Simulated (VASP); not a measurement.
# Nb7Rh8 (a cell with a defect): single point with PBE

Crystal: Nb7Rh8 (a cell with a defect).

```
Nb Rh
1.0
     9.02594    0.00000    0.00000
     0.00000    5.62970    0.00000
     0.00000    0.00000    4.81116
Nb Rh
7 8
Direct
  0.31127 0.00045 0.89601
  0.11922 0.50046 0.16682
  0.38889 0.50044 0.82269
  0.61378 0.00045 0.15824
  0.90470 0.00045 0.84081
  0.62667 0.50045 0.21989
  0.85747 0.50045 0.79683
  0.11957 0.25840 0.65754
  0.37105 0.24788 0.33853
  0.11957 0.74250 0.65754
  0.37105 0.75301 0.33852
  0.62211 0.23708 0.69105
  0.87687 0.24204 0.30732
  0.62211 0.76381 0.69105
  0.87687 0.75886 0.30732
```

```yaml
Program: VASP 6.6.1
Task: single point
Functional: PBE
Potentials_or_basis: VASP PAW PBE potentials, release 64 (Nb_sv, Rh_pv)
Cutoff: 520 eV
k_mesh: 2 × 3 × 3
Occupations: gaussian, width 0.1 eV
Spin: no spin polarisation
```

```
Pressure               : 2.1 GPa
Largest force          : 0.687 eV/Å
Band gap on the k mesh : none (metal or under the smearing width)
```

Forces on the atoms (eV/Å):
```
Nb   0.519  0.000 -0.450
Nb   0.065  0.000  0.028
Nb  -0.046  0.000 -0.044
Nb   0.097 -0.001  0.061
Nb  -0.006  0.000  0.025
Nb  -0.084  0.001  0.090
Nb  -0.107 -0.001  0.035
Rh  -0.057  0.012  0.091
Rh  -0.081 -0.036 -0.031
Rh  -0.057 -0.011  0.092
Rh  -0.080  0.036 -0.030
Rh  -0.068 -0.020  0.045
Rh  -0.014  0.019  0.023
Rh  -0.068  0.019  0.045
Rh  -0.014 -0.019  0.022
```

Stress tensor (GPa, compression positive):
```
1.74 0.00 0.63
0.00 0.36 0.00
0.63 0.00 4.17
```

Levels at points of the mesh, in eV from the Fermi level:
```csv
k point,band 104,band 105,band 106,band 107,band 108,band 109
"(0.00, 0.00, 0.00)",-0.50,-0.32,-0.24,0.09,0.11,0.27
"(0.50, 0.00, 0.00)",-0.61,-0.55,-0.34,-0.06,0.27,0.32
```

It took 10 min on 1 thread of AMD EPYC 9R45 96-Core Processor (Zen 5), with other jobs on the host, peak memory 0.4 GiB.

Caveat: the k mesh is coarse (spacing up to 0.44 Å⁻¹), so the values aren't converged.
